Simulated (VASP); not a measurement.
# Ga15As16P (a cell with a defect) in VASP: single point with PBE

Aim: the single point of Ga15As16P (a cell with a defect) with PBE.

All numbers are computed with VASP 6.6.1; they aren't measurements. Logs are shortened: lines on timing, memory, paths and dates and some standing lists are left out, and cuts for length are marked.

### 1 The cell of the first run

The cell holds a defect, 32 atoms: a = 9.812 Å, b = 9.812 Å, c = 9.812 Å, α = 109.47°, β = 109.47°, γ = 109.47°.

### 2 Single point, PBE, collinear spin

INCAR

```
SYSTEM = Ga15As16P
  PREC = Accurate
  ENCUT = 400
  EDIFF = 1E-6
  ISMEAR = 0
  SIGMA = 0.01
  LREAL = Auto
  LASPH = .True.
  NELM = 200
  ALGO = Normal
  ISIF = 2
  LWAVE = .False.
  LCHARG = .True.
  ISPIN = 2
  MAGMOM = 0.01 0.01 0.01 0.01 0.01 0.01 0.02 0.01 0.01 0.02 0.02 0.01 0.02 0.02 0.02 0.3 0.01 0.08 0.01 0.01 0.08 0.08 0.01 0.01 0.01 0.01 0.13 0.01 0.01 0.01 0.01 0.01
  LORBIT = 11
  NUPDOWN = 2.0
  GGA = PE
  LELF = .True.
  LVHAR = .True.
  NBANDS = 166
  GGA_COMPAT = .False.
```

KPOINTS

```
Automatic mesh
0
Gamma
  1 1 1
  0.25 0.25 0.25
```

POSCAR

```
Ga15As16P
1.0
   -5.6649742000      5.6649742000     -5.6649742000
    5.6649742000      5.6649742000      5.6649742000
    5.6649742000     -5.6649742000     -5.6649742000
Ga P As
15 1 16
Direct
   -0.0014607553     -0.0013323526     -0.0015030816
    0.0041522199      0.2528037432      0.7558334797
    0.0044089423      0.5060826118      0.5027110739
   -0.0013420005      0.7486547958      0.2482678264
    0.2528756855      0.0045946947      0.7557861167
    0.2528402509      0.5061315452      0.2542134178
    0.2484222750      0.7493689072     -0.0008733446
    0.5059471373      0.0043038658      0.5025145717
    0.5060121284      0.2530792697      0.2541621160
    0.5022333758      0.5025428705     -0.0038858457
    0.5022000963      0.7462152039      0.7521179970
    0.7486689383     -0.0012631872      0.2486523858
    0.7491645618      0.2483191395     -0.0009748355
    0.7459358904      0.5022188205      0.7520219576
    0.7492412600      0.7493460472      0.4982295363
    0.2150178082      0.2150303531      0.4647842772
   -0.0006103738     -0.0005427696      0.7485648872
   -0.0027085614      0.2502069821      0.5000401384
   -0.0006449404      0.4987515521      0.2491974509
   -0.0003506052      0.7508812491      0.0005594017
    0.2500829592     -0.0025070746      0.4998315974
    0.2501023377      0.2501703139      0.2471468875
    0.2547135576      0.5028285969      0.0033707370
    0.2547421718      0.7537768505      0.7526808176
    0.4986952940     -0.0003945393      0.2492324653
    0.5029043006      0.2550163107      0.0034908300
    0.4854669199      0.4856623854      0.7354699468
    0.5028010743      0.7536781533      0.5047406223
    0.7508285485     -0.0002574868      0.0007730995
    0.7534761325      0.2548495472      0.7526461652
    0.7536641072      0.5029800090      0.5047498053
    0.7510062548      0.7510004084      0.2496004710
```

Potentials or basis: VASP PAW PBE potentials, release 64 (Ga_d, P, As).

The run is started by

```console
$ cat potpaw_PBE.64/Ga_d/POTCAR potpaw_PBE.64/P/POTCAR potpaw_PBE.64/As/POTCAR > POTCAR
$ mpirun -np 1 vasp_std > vasp.out
```

OUTCAR:

```text
SYSTEM = Ga15As16P
   PREC = Accurate
   ENCUT = 400
   EDIFF = 1E-6
   ISMEAR = 0
   LREAL = Auto
   LASPH = .True.
   NELM = 200
   ISIF = 2
   ISPIN = 2
   LORBIT = 11
   NUPDOWN = 2.0
   GGA = PE

 ion  position               nearest neighbor table
   1  0.999  0.999  0.998-  29 2.44  20 2.44  17 2.46  22 2.46
   2  0.004  0.253  0.756-  23 2.45  17 2.45  30 2.46  18 2.48
   3  0.004  0.506  0.503-  24 2.45  19 2.45  31 2.46  18 2.48
   4  0.999  0.749  0.248-  20 2.44  32 2.44  19 2.46  21 2.46
   5  0.253  0.005  0.756-  26 2.45  17 2.45  24 2.46  21 2.48
   6  0.253  0.506  0.254-  28 2.45  19 2.45  23 2.46  22 2.48
[... 24 lines left out ...]
  31  0.754  0.503  0.505-   9 2.45  15 2.45  14 2.45   3 2.46
  32  0.751  0.751  0.250-  12 2.44   4 2.44  15 2.45  10 2.46

  LATTYP: Found a body centered cubic cell.
 ALAT       =    11.3299484000

  Lattice vectors:

 A1 = (  -5.6649742000,   5.6649742000,  -5.6649742000)
 A2 = (   5.6649742000,   5.6649742000,   5.6649742000)
 A3 = (   5.6649742000,  -5.6649742000,  -5.6649742000)

Analysis of symmetry for initial positions (statically):
=====================================================================
 Subroutine PRICEL returns:
 Original cell was already a primitive cell.

 Routine SETGRP: Setting up the symmetry group for a
 body centered cubic supercell.

 Subroutine GETGRP returns: Found  1 space group operations
 (whereof  1 operations were pure point group operations)
 out of a pool of 48 trial point group operations.

The static configuration has the point symmetry C_1 .

Analysis of symmetry for dynamics (positions and initial velocities):
=====================================================================
 Subroutine PRICEL returns:
 Original cell was already a primitive cell.

 Routine SETGRP: Setting up the symmetry group for a
 body centered cubic supercell.

 Subroutine GETGRP returns: Found  1 space group operations
 (whereof  1 operations were pure point group operations)
 out of a pool of 48 trial point group operations.

The dynamic configuration has the point symmetry C_1 .

Analysis of structural, dynamic, and magnetic symmetry:
=====================================================================
 Subroutine PRICEL returns:
 Original cell was already a primitive cell.

 Routine SETGRP: Setting up the symmetry group for a
 body centered cubic supercell.

 Subroutine GETGRP returns: Found  1 space group operations
 (whereof  1 operations were pure point group operations)
 out of a pool of 48 trial point group operations.

The overall configuration has the point symmetry C_1 .

 Subroutine INISYM returns: Found  1 space group operations
 (whereof  1 operations are pure point group operations),
 and found     1 'primitive' translations

----------------------------------------------------------------------------------------

                                     Primitive cell

  volume of cell :     727.1999

  direct lattice vectors                    reciprocal lattice vectors
    -5.664974200  5.664974200 -5.664974200     0.000000000  0.088261655 -0.088261655
     5.664974200  5.664974200  5.664974200     0.088261655  0.088261655  0.000000000
     5.664974200 -5.664974200 -5.664974200     0.088261655  0.000000000 -0.088261655

  length of vectors
     9.812023138  9.812023138  9.812023138     0.124820830  0.124820830  0.124820830

  position of ions in fractional coordinates (direct lattice)
     0.998539245  0.998667647  0.998496918
     0.004152220  0.252803743  0.755833480
     0.004408942  0.506082612  0.502711074
     0.998657999  0.748654796  0.248267826
     0.252875686  0.004594695  0.755786117
     0.252840251  0.506131545  0.254213418
[... 24 lines left out ...]
     0.753664107  0.502980009  0.504749805
     0.751006255  0.751000408  0.249600471

  ion indices of the primitive-cell ions
   primitive index   ion index
                 1           1
                 2           2
                 3           3
                 4           4
                 5           5
                 6           6
[... 24 lines left out ...]
                31          31
                32          32

----------------------------------------------------------------------------------------

 KPOINTS: Automatic mesh

Automatic generation of k-mesh.
 Grid dimensions read from file:
 generate k-points for:    1    1    1

 Generating k-lattice:

  Cartesian coordinates                     Fractional coordinates (reciprocal lattice)
     0.000000000  0.088261655 -0.088261655     1.000000000  0.000000000  0.000000000
     0.088261655  0.088261655  0.000000000     0.000000000  1.000000000  0.000000000
     0.088261655  0.000000000 -0.088261655     0.000000000  0.000000000  1.000000000

  Length of vectors
     0.124820830  0.124820830  0.124820830

  Shift w.r.t. Gamma in fractional coordinates (k-lattice)
     0.250000000  0.250000000  0.250000000

 Subroutine IBZKPT returns following result:
 ===========================================

 Found      1 irreducible k-points:

 Following reciprocal coordinates:
            Coordinates               Weight
  0.250000  0.250000  0.250000      2.000000
   k-points           NKPTS =      1   k-points in BZ     NKDIM =      1   number of bands    NBANDS=    166
   number of dos      NEDOS =    301   number of ions     NIONS =     32
   total plane-waves  NPLWV = 262144
   dimension x,y,z NGX =    64 NGY =   64 NGZ =   64
   dimension x,y,z NGXF=   128 NGYF=  128 NGZF=  128
   ions per type =              15   1  16
   NGX,Y,Z   is equivalent  to a cutoff of  10.84, 10.84, 10.84 a.u.
   NGXF,Y,Z  is equivalent  to a cutoff of  21.69, 21.69, 21.69 a.u.
 SYSTEM =  Ga15As16P
   PREC   = accura    normal or accurate (medium, high low for compatibility)
   ISTART =      0    job   : 0-new  1-cont  2-samecut
   ICHARG =      2    charge: 1-file 2-atom 10-const
   ISPIN  =      2    spin polarized calculation?
   LNONCOLLINEAR =      F non collinear calculations
   LSORBIT =      F    spin-orbit coupling
   LASPH  =      T    aspherical Exc in radial PAW
   ENCUT  =  400.0 eV  29.40 Ry    5.42 a.u.  16.00 16.00 16.00*2*pi/ulx,y,z
   NELM   =    200;   NELMIN=  2; NELMDL= -5     # of ELM steps
   EDIFF  = 0.1E-05   stopping-criterion for ELM
   LREAL  =      T    real-space projection
   EDIFFG = 0.1E-04   stopping-criterion for IOM
   NSW    =      0    number of steps for IOM
   IBRION =     -1    ionic relax: 0-MD 1-quasi-New 2-CG
   NFREE  =      0    steps in history (QN), initial steepest desc. (CG)
   ISIF   =      2    stress and relaxation
   ISYM   =      2    0-nonsym 1-usesym 2-fastsym
   POTIM  = 0.5000    time-step for ionic-motion
   TEBEG  =    0.0;   TEEND  =   0.0 temperature during run
   PSTRESS=    0.0 pullay stress
   NELECT =     280.0000    total number of electrons
   NUPDOWN=       2.0000    fix difference up-down
   EMIN   =  10.00;   EMAX   =-10.00  energy-range for DOS
   EFERMI =   0.00;   METHOD = LEGACY
   ISMEAR =     0;   SIGMA  =   0.01  broadening in eV -4-tet -1-fermi 0-gaus
   EFERMI_NEDOS =   21; number of points for ismear=-14 and -15
   IALGO  =     38    algorithm
   IMIX   =      4    mixing-type and parameters
     AMIX     =   0.40;   BMIX     =  1.00
     AMIX_MAG =   1.60;   BMIX_MAG =  1.00
  volume/ion in A,a.u.               =      22.72       153.36
  Fermi-wavevector in a.u.,A,eV,Ry     =   1.190994  2.250652 19.299411  1.418467
  Thomas-Fermi vector in A             =   2.327066
   LORBIT       =     11    0 simple, 1 ext, 2 COOP (PROOUT), +10 PAW based schemes
   GGA     = PE    functional components
   LHFCALC =     F    Hartree Fock is set to
   AEXX    =    0.0000 exact exchange contribution
   IVDW    =     0    specifies the selected vdW correction
   LEPSILON=     F    determine dielectric tensor
   LRPA    =     F    only Hartree local field effects (RPA)
 spin polarized calculation
 Gauss-broadening in eV      SIGMA  =   0.01
  energy-cutoff  :      400.00
  volume of cell :      727.20
 maximum number of plane-waves:     13172
 NGX is ok and might be reduce to    64
   NGX = 31   NGY = 31   NGZ = 31

 number of electron     280.0000024 magnetization       2.0000110

 Free energy of the ion-electron system (eV)
  ---------------------------------------------------
  ext. energy  EPLUGINS =         0.00000000
  ---------------------------------------------------
  free energy    TOTEN  =      -129.56310806 eV

  energy without entropy =     -129.56310806  energy(sigma->0) =     -129.56310806

 E-fermi :   3.3607     XC(G=0):  -9.5260

 val. band max:        4.5575334049   @ k =   0.2500   0.2500   0.2500
 cond. band min:       4.4574048386   @ k =   0.2500   0.2500   0.2500
 fundamental gap:     -0.1001285663
 Fermi energy:         4.6552945757

 spin component 1

 k-point     1 :       0.2500    0.2500    0.2500
  band No.  band energies     occupation
      1     -10.9956      1.00000
      2     -10.9804      1.00000
      3     -10.9803      1.00000
      4     -10.9782      1.00000
      5     -10.9772      1.00000
      6     -10.9772      1.00000
[... 144 lines left out ...]
    151       6.0908      0.00000
    152       6.0931      0.00000
 Fermi energy:         3.3607238282

 spin component 2

 k-point     1 :       0.2500    0.2500    0.2500
  band No.  band energies     occupation
      1     -10.9867      1.00000
      2     -10.9739      1.00000
      3     -10.9739      1.00000
      4     -10.9724      1.00000
      5     -10.9718      1.00000
      6     -10.9717      1.00000
[... 144 lines left out ...]
    151       6.1295      0.00000
    152       6.1299      0.00000
 [bands above 152 left out]

------------------------ aborting loop because EDIFF is reached ----------------------------------------

  FORCE on cell =-STRESS in cart. coord.  units (eV):
  Direction    XX          YY          ZZ          XY          YZ          ZX
  --------------------------------------------------------------------------------------
  -------------------------------------------------------------------------------------
  Total       15.9485133     15.9305809     15.9377963     -0.0137430      0.0115740     -0.0022555
  in kB       35.1379957     35.0984870     35.1143841     -0.0302789      0.0255000     -0.0049693
  external PRESSURE =      35.1169556 kB  Pullay stress =       0.0000000 kB

 VOLUME and BASIS-vectors are now :
 -----------------------------------------------------------------------------
  energy-cutoff  :      400.00
  volume of cell :      727.20
      direct lattice vectors                 reciprocal lattice vectors
    -5.664974200  5.664974200 -5.664974200     0.000000000  0.088261655 -0.088261655
     5.664974200  5.664974200  5.664974200     0.088261655  0.088261655  0.000000000
     5.664974200 -5.664974200 -5.664974200     0.088261655  0.000000000 -0.088261655

 POSITION                                       TOTAL-FORCE (eV/Angst)
 -----------------------------------------------------------------------------------
      5.65719      5.65767     -5.65573        -0.002949      0.004926      0.000355
      5.69038     -2.82613     -2.87317        -0.007121      0.003445     -0.001205
      5.68981      0.04408     -0.00588        -0.004575     -0.001469      0.003776
     -0.00983      8.49205     -2.82269         0.004711     -0.003660     -0.005086
      2.87500     -2.82295     -5.68801         0.000913     -0.003501      0.002727
      2.87500      2.85944     -0.00522        -0.002304     -0.008757     -0.000077
[... 24 lines left out ...]
      1.43928      4.25946     -4.27951         0.002510     -0.002151     -0.004068
      1.41395      7.09485     -1.41401         0.001925      0.004142      0.002103
 -----------------------------------------------------------------------------------
    total drift:                                0.007056      0.015038      0.006756

  FREE ENERGIE OF THE ION-ELECTRON SYSTEM (eV)
  ---------------------------------------------------
  free  energy   TOTEN  =      -129.5631080567 eV

  energy  without entropy=     -129.5631080567  energy(sigma->0) =     -129.56310806

 total charge

# of ion       s       p       d       tot
------------------------------------------
    1        0.875   0.807   9.996  11.678
    2        0.874   0.797   9.994  11.665
    3        0.874   0.797   9.994  11.665
    4        0.875   0.807   9.996  11.678
    5        0.874   0.797   9.994  11.665
    6        0.874   0.797   9.994  11.665
[... 24 lines left out ...]
   31        1.201   1.613   0.031   2.844
   32        1.204   1.613   0.031   2.848
--------------------------------------------------
tot         33.535  38.884 150.438 222.857

 magnetization (x)

# of ion       s       p       d       tot
------------------------------------------
    1        0.011   0.004   0.002   0.016
    2        0.008   0.006   0.002   0.016
    3        0.008   0.006   0.002   0.016
    4        0.011   0.004   0.002   0.016
    5        0.008   0.006   0.002   0.016
    6        0.008   0.006   0.002   0.016
[... 24 lines left out ...]
   31        0.004   0.006   0.001   0.011
   32        0.008   0.003   0.001   0.012
--------------------------------------------------
tot          0.427   0.551   0.054   1.032
```

Run time: 5.7 min. Hardware: 1 thread of Intel Xeon Platinum 8488C (Sapphire Rapids), shared host; peak memory 0.79 GiB.

Results:

| Quantity | Value |
| --- | --- |
| Free energy | -129.5631 eV |
| Pressure | 3.5 GPa |
| Largest force | 0.021 eV/Å |
| Net moment | 2.00 μB per cell |
| Site moments | Ga +0.02, +0.03 (each value once); P +0.25; As +0.01, +0.08, +0.12 (each value once) μB |
| Valence electrons inside the program's atomic spheres | Ga 11.68, 11.66, 11.67 (each value once); P 2.42; As 2.85, 2.81, 2.84, 2.80 (each value once) |

Forces on the atoms (eV/Å):
```
Ga  -0.003  0.005  0.000
Ga  -0.007  0.003 -0.001
Ga  -0.005 -0.001  0.004
Ga   0.005 -0.004 -0.005
Ga   0.001 -0.004  0.003
Ga  -0.002 -0.009  0.000
Ga  -0.008 -0.007  0.007
Ga   0.009  0.000  0.005
Ga   0.001 -0.008 -0.006
Ga  -0.005 -0.003 -0.009
Ga   0.009 -0.001  0.002
Ga  -0.003  0.001  0.007
Ga  -0.002 -0.003  0.004
Ga  -0.001  0.006 -0.005
Ga  -0.006 -0.007  0.005
P    0.014  0.005  0.000
As   0.000  0.005  0.003
As   0.009  0.005 -0.003
As  -0.006 -0.007 -0.009
As   0.006 -0.003  0.003
As  -0.008 -0.005 -0.014
As  -0.001  0.011  0.004
As   0.005  0.007 -0.003
As  -0.004  0.014 -0.007
As   0.002 -0.002  0.004
As   0.005  0.007  0.011
As  -0.012 -0.011  0.013
As   0.001  0.004 -0.005
As   0.000 -0.005 -0.010
As   0.002  0.004  0.004
As   0.003 -0.002 -0.004
As   0.002  0.004  0.002
```

Caveat: the k points lie up to 0.78 Å⁻¹ apart; the total moment is fixed, so each spin has its own Fermi level and the state may be an excited one.
